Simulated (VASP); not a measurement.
# S (R-3) in VASP: single point with LDA

Aim: the single point of S with LDA.

All numbers are computed with VASP 6.6.1; they aren't measurements. Logs are shortened: lines on timing, memory, paths and dates and some standing lists are left out, and cuts for length are marked.

## 1. The cell of the first run

The structure is trigonal, space group R-3 (No. 148). Conventional cell: a = 10.818 Å, b = 10.818 Å, c = 4.280 Å, α = 90.00°, β = 90.00°, γ = 120.00°. S (site symmetry 1) has 2 S at 2.06 Å within 2.7 Å.

## 2. Single point, LDA

Contents of INCAR:

```
PREC     = Accurate       # precision mode
ENCUT    = 520            # plane-wave cutoff, eV
EDIFF    = 1E-6           # SCF threshold, eV
ISMEAR   = 0              # smearing method
SIGMA    = 0.01           # smearing width, eV
LREAL    = F              # projectors in reciprocal space
LASPH    = T              # aspherical terms in the spheres
NELM     = 80             # most SCF steps
ALGO     = Normal         # electronic algorithm
ISIF     = 2              # what is computed and relaxed
LWAVE    = F              # write WAVECAR
LCHARG   = F              # write CHGCAR
GGA      = CA             # functional
NBANDS   = 27             # bands
LUSENCCL = F
```

Contents of KPOINTS:

```
regular mesh
0
Gamma
  4 4 4
```

Contents of POSCAR:

```
S
1.0
    5.4090000000      3.1228876060      1.4266666667
   -5.4090000000      3.1228876060      1.4266666667
    0.0000000000     -6.2457752121      1.4266666667
S
6
Direct
    0.2509000000      0.1483000000      0.9173000000
    0.9173000000      0.2509000000      0.1483000000
    0.1483000000      0.9173000000      0.2509000000
    0.7491000000      0.8517000000      0.0827000000
    0.0827000000      0.7491000000      0.8517000000
    0.8517000000      0.0827000000      0.7491000000
```

Potentials or basis: VASP PAW LDA potentials, release 64 (S).

Started as:

```
$ cat potpaw_LDA.64/S/POTCAR > POTCAR
$ mpirun -np 1 vasp_std > vasp.out
```

OUTCAR:

```text
PREC = Accurate
   ENCUT = 520
   EDIFF = 1E-6
   ISMEAR = 0
   LREAL = F
   LASPH = T
   NELM = 80
   ISIF = 2
   GGA = CA

 ion  position               nearest neighbor table
   1  0.251  0.148  0.917-   5 2.06   6 2.06
   2  0.917  0.251  0.148-   4 2.06   6 2.06
   3  0.148  0.917  0.251-   4 2.06   5 2.06
   4  0.749  0.852  0.083-   2 2.06   3 2.06
   5  0.083  0.749  0.852-   1 2.06   3 2.06
   6  0.852  0.083  0.749-   1 2.06   2 2.06

  LATTYP: Found a trigonal (rhomboedric) cell.
 ALAT       =     6.4066438778
 COS(alpha) =    -0.4256167551

  Lattice vectors:

 A1 = (   5.4090000000,   3.1228876060,   1.4266666667)
 A2 = (  -5.4090000000,   3.1228876060,   1.4266666667)
 A3 = (   0.0000000000,  -6.2457752121,   1.4266666667)

Analysis of symmetry for initial positions (statically):
=====================================================================
 Subroutine PRICEL returns:
 Original cell was already a primitive cell.

 Routine SETGRP: Setting up the symmetry group for a
 trigonal (rhombohedral) supercell.

 Subroutine GETGRP returns: Found  6 space group operations
 (whereof  6 operations were pure point group operations)
 out of a pool of 12 trial point group operations.

The static configuration has the point symmetry S_6 .

Analysis of symmetry for dynamics (positions and initial velocities):
=====================================================================
 Subroutine PRICEL returns:
 Original cell was already a primitive cell.

 Routine SETGRP: Setting up the symmetry group for a
 trigonal (rhombohedral) supercell.

 Subroutine GETGRP returns: Found  6 space group operations
 (whereof  6 operations were pure point group operations)
 out of a pool of 12 trial point group operations.

The dynamic configuration has the point symmetry S_6 .

 Subroutine INISYM returns: Found  6 space group operations
 (whereof  6 operations are pure point group operations),
 and found     1 'primitive' translations

----------------------------------------------------------------------------------------

                                     Primitive cell

  volume of cell :     144.5929

  direct lattice vectors                    reciprocal lattice vectors
[... 82 lines left out ...]
   ENCUT  =  520.0 eV  38.22 Ry    6.18 a.u.  11.91 11.91 11.91*2*pi/ulx,y,z
   NELM   =     80;   NELMIN=  2; NELMDL= -5     # of ELM steps
   EDIFF  = 0.1E-05   stopping-criterion for ELM
   LREAL  =      F    real-space projection
   EDIFFG = 0.1E-04   stopping-criterion for IOM
   NSW    =      0    number of steps for IOM
   IBRION =     -1    ionic relax: 0-MD 1-quasi-New 2-CG
   NFREE  =      0    steps in history (QN), initial steepest desc. (CG)
   ISIF   =      2    stress and relaxation
   ISYM   =      2    0-nonsym 1-usesym 2-fastsym
   POTIM  = 0.5000    time-step for ionic-motion
   TEBEG  =    0.0;   TEEND  =   0.0 temperature during run
   PSTRESS=    0.0 pullay stress
   NELECT =      36.0000    total number of electrons
   NUPDOWN=      -1.0000    fix difference up-down
   EMIN   =  10.00;   EMAX   =-10.00  energy-range for DOS
   EFERMI =   0.00;   METHOD = LEGACY
   ISMEAR =     0;   SIGMA  =   0.01  broadening in eV -4-tet -1-fermi 0-gaus
   EFERMI_NEDOS =   21; number of points for ismear=-14 and -15
   IALGO  =     38    algorithm
   IMIX   =      4    mixing-type and parameters
     AMIX     =   0.40;   BMIX     =  1.00
     AMIX_MAG =   1.60;   BMIX_MAG =  1.00
  volume/ion in A,a.u.               =      24.10       162.63
  Fermi-wavevector in a.u.,A,eV,Ry     =   1.029896  1.946221 14.431501  1.060685
  Thomas-Fermi vector in A             =   2.163967
   LORBIT       =      0    0 simple, 1 ext, 2 COOP (PROOUT), +10 PAW based schemes
   GGA     = CA    functional components
   LHFCALC =     F    Hartree Fock is set to
   AEXX    =    0.0000 exact exchange contribution
   IVDW    =     0    specifies the selected vdW correction
   LEPSILON=     F    determine dielectric tensor
   LRPA    =     F    only Hartree local field effects (RPA)
 non-spin polarized calculation
 Gauss-broadening in eV      SIGMA  =   0.01
  energy-cutoff  :      520.00
  volume of cell :      144.59
 maximum number of plane-waves:      3918
   NGX = 23   NGY = 23   NGZ = 23

 number of electron      35.9999995 magnetization

 Free energy of the ion-electron system (eV)
  ---------------------------------------------------
  ext. energy  EPLUGINS =         0.00000000
  ---------------------------------------------------
  free energy    TOTEN  =       -27.67864819 eV

  energy without entropy =      -27.67864819  energy(sigma->0) =      -27.67864819

 E-fermi :   2.5735     XC(G=0):  -8.9882

 val. band max:        2.5289644477   @ k =   0.5000   0.5000   0.5000
 cond. band min:       4.5304213415   @ k =  -0.2500   0.2500   0.2500
 fundamental gap:      2.0014568938
 Fermi energy:         2.5735392137

 k-point     1 :       0.0000    0.0000    0.0000
  band No.  band energies     occupation
      1     -14.3102      2.00000
      2     -12.3285      2.00000
      3     -12.3285      2.00000
      4      -9.0653      2.00000
      5      -9.0653      2.00000
      6      -6.1385      2.00000
[... 409 lines left out ...]
     26      10.0143      0.00000
     27      10.2762      0.00000

------------------------ aborting loop because EDIFF is reached ----------------------------------------

  FORCE on cell =-STRESS in cart. coord.  units (eV):
  Direction    XX          YY          ZZ          XY          YZ          ZX
  --------------------------------------------------------------------------------------
  -------------------------------------------------------------------------------------
  Total       -1.2326297     -1.2326297     -1.3423591     -0.0000000      0.0000000     -0.0000000
  in kB      -13.6582833    -13.6582833    -14.8741514     -0.0000001      0.0000000     -0.0000000
  external PRESSURE =     -14.0635727 kB  Pullay stress =       0.0000000 kB

 VOLUME and BASIS-vectors are now :
 -----------------------------------------------------------------------------
  energy-cutoff  :      520.00
  volume of cell :      144.59
      direct lattice vectors                 reciprocal lattice vectors
     5.409000000  3.122887606  1.426666667     0.092438528  0.053369409  0.233644860
    -5.409000000  3.122887606  1.426666667    -0.092438528  0.053369409  0.233644860
     0.000000000 -6.245775212  1.426666667     0.000000000 -0.106738818  0.233644860

 POSITION                                       TOTAL-FORCE (eV/Angst)
 -----------------------------------------------------------------------------------
      0.55496     -4.48259      1.87821         0.051014      0.127438     -0.071475
      3.60456      2.72191      1.87821        -0.135872     -0.019540     -0.071475
     -4.15952      1.76068      1.87821         0.084858     -0.107898     -0.071475
     -0.55496      4.48259      2.40179        -0.051014     -0.127438      0.071475
     -3.60456     -2.72191      2.40179         0.135872      0.019540      0.071475
      4.15952     -1.76068      2.40179        -0.084858      0.107898      0.071475
 -----------------------------------------------------------------------------------
    total drift:                               -0.000000      0.000000      0.000000

  FREE ENERGIE OF THE ION-ELECTRON SYSTEM (eV)
  ---------------------------------------------------
  free  energy   TOTEN  =       -27.6786481923 eV

  energy  without entropy=      -27.6786481923  energy(sigma->0) =      -27.67864819
```

stdout:

```text
Offloading initialized ...    1 GPUs detected
 POSCAR found type information on POSCAR S
 POSCAR found :  1 types and       6 ions
 scaLAPACK will be used selectively (only on CPU)
 LDA part: xc-table for (Slater(with rela. corr.)+CA(PZ))
 , standard interpolation
 POSCAR, INCAR and KPOINTS ok, starting setup
 FFT: planning ... GRIDC
 FFT: planning ... GRID_SOFT
 FFT: planning ... GRID
 WAVECAR not read
 entering main loop
```

It took 38 s on 1 × NVIDIA H100 80GB with 1 thread of AMD EPYC 7R13 (Zen 3), shared host; peak memory 1.3 GiB.

What came out:

- Free energy: -27.6786 eV
- Pressure: -1.4 GPa
- Largest force: 0.155 eV/Å
- Band gap on the k mesh: 2.00 eV, indirect (least direct gap 2.08 eV)

Forces on the atoms (eV/Å):
```
S    0.051  0.127 -0.071
S   -0.136 -0.020 -0.071
S    0.085 -0.108 -0.071
S   -0.051 -0.127  0.071
S    0.136  0.020  0.071
S   -0.085  0.108  0.071
```

Levels at points of the mesh, in eV from the valence-band top:
| k point | band 16 | band 17 | band 18 | band 19 | band 20 | band 21 |
| --- | --- | --- | --- | --- | --- | --- |
| (0.00, 0.00, 0.00) | -0.93 | -0.87 | -0.87 | 2.27 | 2.27 | 3.23 |
| (0.50, 0.00, 0.00) | -1.04 | -0.75 | -0.18 | 2.41 | 2.71 | 2.92 |
| (0.50, 0.50, 0.00) | -1.16 | -1.07 | -0.66 | 2.14 | 2.71 | 3.14 |
| (0.50, 0.50, 0.50) | -1.14 | -1.14 | 0.00 | 2.08 | 2.08 | 2.73 |

A k mesh can miss the band edges. LDA gaps usually lie below the measured ones, often by a third to a half.
